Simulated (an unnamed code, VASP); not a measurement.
# Cross-check of Ga8Sb8SO2 between VASP and the unnamed code

Wanted: the spread between two codes on one cell, functional and k mesh.

Calculated with the unnamed code; plane waves, with VASP 6.6.1 beside it; single point at LDA.

The database entry behind the starting cell differs from later determinations by our own check (about 0.4 % long), so it need not match the best structure at ambient conditions.

## 1. Starting point

The cell holds 19 atoms: 8 Sb, 8 Ga, 2 O and 1 S. Cell: a = 8.652 Å, b = 8.652 Å, c = 22.415 Å, α = 90.0°, β = 90.0°, γ = 120.0°. It derives from GaSb. SO2 (flat) over a top site of the (1 1 1) slab of GaSb, cut from the database cell (so at first; earlier steps may have moved the atoms). Vacuum lies along c.

## 2. The unnamed code: single point, LDA

The unnamed code runs on its default PAW (the set named soft_2) files.

A single point gives forces, pressure and levels at one fixed geometry, so differences don't come from the geometry; what else differs is listed under the comparison.

The input, input.yaml:

```yaml
crystal:
  lattice:
    - [8.6521585746, 0.0, 0.0]
    - [-4.3260792873, 7.4929891232, 0.0]
    - [0.0, 0.0, 22.4152861836]
  atoms:
    - { symbol: Sb, position: [0.5, 0.0, 0.34619232] }
    - { symbol: Sb, position: [0.5, 0.5, 0.34619232] }
    - { symbol: Sb, position: [0.0, 0.0, 0.34619232] }
    - { symbol: Sb, position: [0.0, 0.5, 0.34619232] }
    - { symbol: Sb, position: [0.6806538262, 0.8105892547, 0.5257495567] }
    - { symbol: Sb, position: [0.6814327339, 0.3400882302, 0.5237689327] }
    - { symbol: Sb, position: [0.1859441195, 0.8217198442, 0.5008860078] }
    - { symbol: Sb, position: [0.190195601, 0.33038658, 0.5186507868] }
    - { symbol: Ga, position: [0.16666667, 0.83333333, 0.38558764] }
    - { symbol: Ga, position: [0.16666667, 0.33333333, 0.38558764] }
    - { symbol: Ga, position: [0.66666667, 0.83333333, 0.38558764] }
    - { symbol: Ga, position: [0.66666667, 0.33333333, 0.38558764] }
    - { symbol: Ga, position: [0.3362824298, 0.6676617076, 0.5620886183] }
    - { symbol: Ga, position: [0.3331383788, 0.1319469768, 0.5580572887] }
    - { symbol: Ga, position: [0.8893641889, 0.6781939881, 0.5698088338] }
    - { symbol: Ga, position: [0.8459045034, 0.1570544143, 0.5436585918] }
    - { symbol: O, position: [0.2552732945, 0.7166712427, 0.6428972785] }
    - { symbol: O, position: [0.2473624721, 0.0107015447, 0.6402933668] }
    - { symbol: S, position: [0.1403410722, 0.8068837857, 0.6560749541] }
hamiltonian:
  xc: lda
  pseudopotentials: { kind: paw }
kpoints:
  mp_grid: { grid: [2, 2, 1] }
scf:
  occupations: { method: gaussian, width: 0.05 }
  n_extra_bands: 8
efield:
  axis: 3
  dipole_correction: true
  ramp_width: 0.04
output:
  forces: true
  eigenvalues: true
```

Launch:

```sh
> dft run input.yaml --threads 8 --pin off --max-ram 18432MiB --backend cpu --events-out ev --progress --plain --runs-dir out
```

Numbers of over 12 decimals in the logs are rounded to 6 here.

The program printed:

```text
scf.n_extra_bands = 8 over 121 filled bands (N_el = 242.0): the run solves 129 bands
Engine: dft, aarch64-unknown-linux-gnu
Pseudopotentials: kind: paw
Pseudopotential: Sb, paw, valence charge 15, recommended cutoff 420 eV (normal), Sb.paw
Pseudopotential: Ga, paw, valence charge 13, recommended cutoff 420 eV (normal), Ga.paw
Pseudopotential: O, paw, valence charge 6, recommended cutoff 420 eV (normal), O.paw
Pseudopotential: S, paw, valence charge 6, recommended cutoff 420 eV (normal), S.paw
Functional definition: SPW92
  exchange = slater_x
  correlation = pw_c
Crystal: 19 atoms, lattice volume = 1453.195 Å³
Basis set: ecut = 420 eV, 28377 PW (Γ)
Bands: 129, of which v1, the nominal top of the filled ones, is band 121 counted from 1 (120 counted from 0)
Symmetry: 1 space group operations
Space group: P1 (ITA 1), of the structure as read, at distance tolerance 1.1e-4 Å
k-points: 4
Non-local potential: Sb, projectors of the file, l = 0: 2, l = 1: 2, l = 2: 2, l = 3: 2
Non-local potential: Ga, projectors of the file, l = 0: 2, l = 1: 2, l = 2: 3, l = 3: 1
Non-local potential: O, projectors of the file, l = 0: 2, l = 1: 2, l = 2: 1
Non-local potential: S, projectors of the file, l = 0: 2, l = 1: 2, l = 2: 2
PAW form: soft (Blöchl's): semilocal exchange-correlation on the pseudo side does not see the compensation charge
PAW frozen core: Sb, regenerated for the run's functional, and the local potential with it (the file was generated under x = pbe(κ = 0.804, μ = 0.219515), c = pbe(β = 0.066725))
PAW frozen core: Ga, regenerated for the run's functional, and the local potential with it (the file was generated under x = pbe(κ = 0.804, μ = 0.219515), c = pbe(β = 0.066725))
PAW frozen core: O, regenerated for the run's functional, and the local potential with it (the file was generated under x = pbe(κ = 0.804, μ = 0.219515), c = pbe(β = 0.066725))
PAW frozen core: S, regenerated for the run's functional, and the local potential with it (the file was generated under x = pbe(κ = 0.804, μ = 0.219515), c = pbe(β = 0.066725))
PAW one-centre angular grid: Sb, 590 points (default); XC on 64 Gauss nodes
PAW one-centre angular grid: Ga, 590 points (default); XC on 64 Gauss nodes
PAW one-centre angular grid: O, 110 points (default); XC on 64 Gauss nodes
PAW one-centre angular grid: S, 110 points (default); XC on 64 Gauss nodes
Initial density: superposition of atomic densities (neutral atoms: chi_scale 0, normalization atom), corrected by the library's trained network
Initial wavefunctions: pseudopotential atomic-orbital guess
Functional: x = slater, c = lda
SCF iter   1: F=—  HF=-82316.124419 eV  |F-HF|=—  |Δ(HF+E_count)|=         —  Δρ=4.09e-3  dr2=1.88e-1  ethr=1.77e-3  p=0.073 e·Å  D=9.03e-3 V/Å  ΔV_dip=-0.20 eV  dr2_dipole=1.31e-3  V_vac-E_F(+/−)=5.32/5.52 eV  ⟨swp⟩=6.8  Hψ=2320  notcnv=0
efield: sawtooth ramp at fractional position 0.9811 (placed from the atoms, in the widest stretch of the axis that holds none; the zero of the levels goes with the place), width 0.0400; the density the first Hamiltonian is built on has a dipole p = 0.073 e·Å; the dipole correction subtracts the counter field D = 9.03e-3 V/Å, which shifts the + side's vacuum level by -0.20 eV against the − side's; the planar-averaged density in the ramp window peaks in size at 4.5e-5 e/Å³
preconditioner: auto → LDOS  [insulator: Δε(μ)=0.068 eV  Ē_g=11.173 eV  σ=0.050 eV  W_gap=0.66  n_scr=212 (ndim 8)  ℏωp=12.2 eV  f_vac=0.607  D(μ)=10.34/eV (n_scr^D=38)  ε∞_Penn≈2.2  β→1.0]
SCF iter   2: F=—  HF=-82316.110921 eV  |F-HF|=—  |Δ(HF+E_count)|=   1.35e-2  Δρ=1.93e-3  dr2=5.52e-2  ethr=7.77e-5  p=0.086 e·Å  D=1.07e-2 V/Å  ΔV_dip=-0.24 eV  dr2_dipole=5.11e-3  V_vac-E_F(+/−)=5.24/5.49 eV  ⟨swp⟩=2.0  Hψ=1153  notcnv=0  defer=11
SCF iter   3: F=—  HF=-82316.097354 eV  |F-HF|=—  |Δ(HF+E_count)|=   1.36e-2  Δρ=7.27e-4  dr2=1.23e-2  ethr=2.28e-5  p=0.086 e·Å  D=1.07e-2 V/Å  ΔV_dip=-0.24 eV  dr2_dipole=1.18e-3  V_vac-E_F(+/−)=5.25/5.48 eV  ⟨swp⟩=2.0  Hψ=1010  notcnv=0  defer=11
SCF iter   4: F=—  HF=-82316.094187 eV  |F-HF|=—  |Δ(HF+E_count)|=   3.17e-3  Δρ=2.90e-4  dr2=4.69e-3  ethr=5.10e-6  p=0.085 e·Å  D=1.05e-2 V/Å  ΔV_dip=-0.24 eV  dr2_dipole=8.26e-4  V_vac-E_F(+/−)=5.25/5.49 eV  ⟨swp⟩=2.0  Hψ=812  notcnv=0  defer=11
SCF iter   5: F=—  HF=-82316.093685 eV  |F-HF|=—  |Δ(HF+E_count)|=   5.02e-4  Δρ=1.51e-4  dr2=1.56e-3  ethr=1.94e-6  p=0.083 e·Å  D=1.04e-2 V/Å  ΔV_dip=-0.23 eV  dr2_dipole=3.00e-4  V_vac-E_F(+/−)=5.26/5.49 eV  ⟨swp⟩=2.0  Hψ=815  notcnv=0  defer=11
SCF iter   6: F=—  HF=-82316.093523 eV  |F-HF|=—  |Δ(HF+E_count)|=   1.62e-4  Δρ=6.57e-5  dr2=2.59e-4  ethr=6.46e-7  p=0.082 e·Å  D=1.03e-2 V/Å  ΔV_dip=-0.23 eV  dr2_dipole=3.16e-5  V_vac-E_F(+/−)=5.27/5.50 eV  ⟨swp⟩=2.0  Hψ=545  notcnv=0  defer=11
SCF iter   7: F=—  HF=-82316.093518 eV  |F-HF|=—  |Δ(HF+E_count)|=   5.20e-6  Δρ=3.06e-5  dr2=5.64e-5  ethr=1.07e-7  p=0.082 e·Å  D=1.02e-2 V/Å  ΔV_dip=-0.23 eV  dr2_dipole=3.13e-6  V_vac-E_F(+/−)=5.27/5.50 eV  ⟨swp⟩=2.0  Hψ=662  notcnv=0  defer=11
SCF iter   8: F=—  HF=-82316.093657 eV  |F-HF|=—  |Δ(HF+E_count)|=   1.39e-4  Δρ=1.33e-5  dr2=8.88e-6  ethr=2.33e-8  p=0.081 e·Å  D=1.01e-2 V/Å  ΔV_dip=-0.23 eV  dr2_dipole=5.54e-8  V_vac-E_F(+/−)=5.27/5.50 eV  ⟨swp⟩=2.0  Hψ=563  notcnv=0  defer=11
SCF iter   9: F=—  HF=-82316.093656 eV  |F-HF|=—  |Δ(HF+E_count)|=   1.67e-7  Δρ=7.68e-6  dr2=1.41e-6  ethr=3.67e-9  p=0.081 e·Å  D=1.01e-2 V/Å  ΔV_dip=-0.23 eV  dr2_dipole=1.06e-8  V_vac-E_F(+/−)=5.27/5.50 eV  ⟨swp⟩=2.0  Hψ=821  notcnv=0  defer=11
SCF iter  10: F=—  HF=-82316.093656 eV  |F-HF|=—  |Δ(HF+E_count)|=   3.12e-8  Δρ=2.79e-6  dr2=2.69e-7  ethr=5.81e-10  p=0.081 e·Å  D=1.01e-2 V/Å  ΔV_dip=-0.23 eV  dr2_dipole=2.65e-8  V_vac-E_F(+/−)=5.27/5.50 eV  ⟨swp⟩=2.0  Hψ=823  notcnv=0  defer=11
SCF iter  11: F=-82316.093657 eV  HF=-82316.093657 eV  |F-HF|=8.48e-9  |Δ(HF+E_count)|=   2.68e-7  Δρ=9.94e-7  dr2=3.97e-8  ethr=4.13e-11  p=0.081 e·Å  D=1.01e-2 V/Å  ΔV_dip=-0.23 eV  dr2_dipole=2.52e-9  V_vac-E_F(+/−)=5.27/5.50 eV  ⟨swp⟩=10.8  Hψ=2464  notcnv=0
SCF 1 converged in 11 iterations: F = -82316.093657 eV  dr2 = 3.97e-8
  greatest PAW one-centre occupation: 0.998 electrons in one spin orbital (limit 2), on the Sb atom at site 6 (counted from 0), in its partial waves of l = 2
SCF converged after 11 iterations
Free energy (F): -82316.093657 eV
Harris-Foulkes:  -82316.093657 eV  (|F-HF|=8.48e-9)
Internal energy: -82316.073449 eV  (E = F + TS)
E sigma→0 (E₀):  -82316.083553 eV
Entropy (-TS):   -0.020208 eV (-1.064 meV/atom)
Fermi energy:    -1.214692 eV
Dipole field:    D = 0.010136 V/Å  (p = 0.081399 e·Å, saw-weighted, corrected)
Work function:   Φ+ = 5.2686 eV   Φ− = 5.4958 eV
Levels:          The Fermi level and band energies are counted from a zero that moves with the ramp; work functions are not
--- Per-component energies (eV) ---
  E_band       = -4138.323520
  E_kinetic    = 3035.138658
  E_local      = -163565.277247  (includes V_loc(G=0)·N_el)
  E_nonlocal   = 6467.893720
  E_hartree    = 79384.771141
  E_xc         = -1879.837088
  E_vxc        = -1501.987654  (∫ρ·V_xc dr)
  E_paw        = -51573.261892  (= ΣΔE_a)
  E_vpaw       = -7345.619151  (= ΣTr[D̂ρ^β])
  E_aug_tail   = 0.003863  (compensation charges beyond the density's cutoff)
  E_efield     = 0.000413  (sawtooth field / dipole correction)
  E_vefield    = 1.987406  (∫n·V_field dr)
  E_ewald      = 45795.849516
  E_core_change = 18.645468  (= ΣΔE_core)
  E_smearing   = -0.020208  (= −TS)
  E_closure    = 0.000000  (closes the sum)
  Σ components = -82316.093657   (vs F -82316.093657, Δ=0.00e0)
--- Forces (eV/Å), atoms counted from 1 ---
  atom   1  Sb     0.09238847     0.06859241     0.05765418
  atom   2  Sb     0.07716770     0.09934314     0.06949155
  atom   3  Sb     0.01492936     0.08855230    -0.08726002
  atom   4  Sb     0.07524264    -0.05829631    -0.14348741
  atom   5  Sb    -0.02896272     0.10932258    -0.01501425
  atom   6  Sb     0.01920482    -0.07954341     0.01103181
  atom   7  Sb    -0.06823388     0.09895653     0.19544172
  atom   8  Sb    -0.12713721    -0.05282208     0.03635394
  atom   9  Ga    -0.08674605    -0.06101605    -0.03874045
  atom  10  Ga    -0.07839635    -0.11223519     0.61343926
  atom  11  Ga     0.05763347    -0.09984856     0.50763750
  atom  12  Ga     0.02541385    -0.00902763     0.57535150
  atom  13  Ga    -0.20321321     0.06644609     0.05921219
  atom  14  Ga    -0.03155984    -0.21375177     0.12471909
  atom  15  Ga     0.10933066     0.04011704    -0.29890074
  atom  16  Ga     0.02324453     0.05660559    -0.21143733
  atom  17  O     -0.45337658     0.26021003    -0.46252497
  atom  18  O      0.11041897    -0.55689258    -0.35241985
  atom  19  S      0.47262215     0.35531452    -0.64053739
  max |Σ_I F_I| component: 2.92e-5 eV/Å
--- Band table (eV) ---
  k-point 0: bands = [... 117 lower, -1.5585, -1.2441, -1.1502, -0.9034, -0.8462, -0.3565, -0.1105, 0.0534, ... 4 higher]
  k-point 1: bands = [... 117 lower, -1.6628, -1.6587, -1.3783, -1.3266, -1.2522, 0.0889, 0.3620, 0.4679, ... 4 higher]
  k-point 2: bands = [... 117 lower, -1.6831, -1.5579, -1.4116, -1.2645, -1.2058, 0.0270, 0.3820, 0.4852, ... 4 higher]
  k-point 3: bands = [... 117 lower, -1.6705, -1.6185, -1.3709, -1.3235, -1.3031, 0.1217, 0.2667, 0.4313, ... 4 higher]
```

Elapsed: 15 s, on 8 threads of Arm Neoverse N1, shared host; peak memory 3.9 GiB; 1.9 min of CPU time.

In the SCF lines HF is the Harris–Foulkes energy and dr2 the Hartree energy of the density residual, in eV; the loop may stop once dr2 is under the threshold and the program's other checks hold. Hψ counts applications of the Hamiltonian.

(Part 1 of 2 ends here.)

[Lines on the potential files, build, host, timing and source positions are cut from VASP's logs without a mark.]

[Logs are printed without paths, hosts, clocks, repeated set-up lines and the standing remarks that a program may print on its own settings, such as how far it seeks lower states.]

[Hosts, paths, dates, database ids (printed as entryN), source tags and the programs' standing remarks are cut or masked in the printed files.]
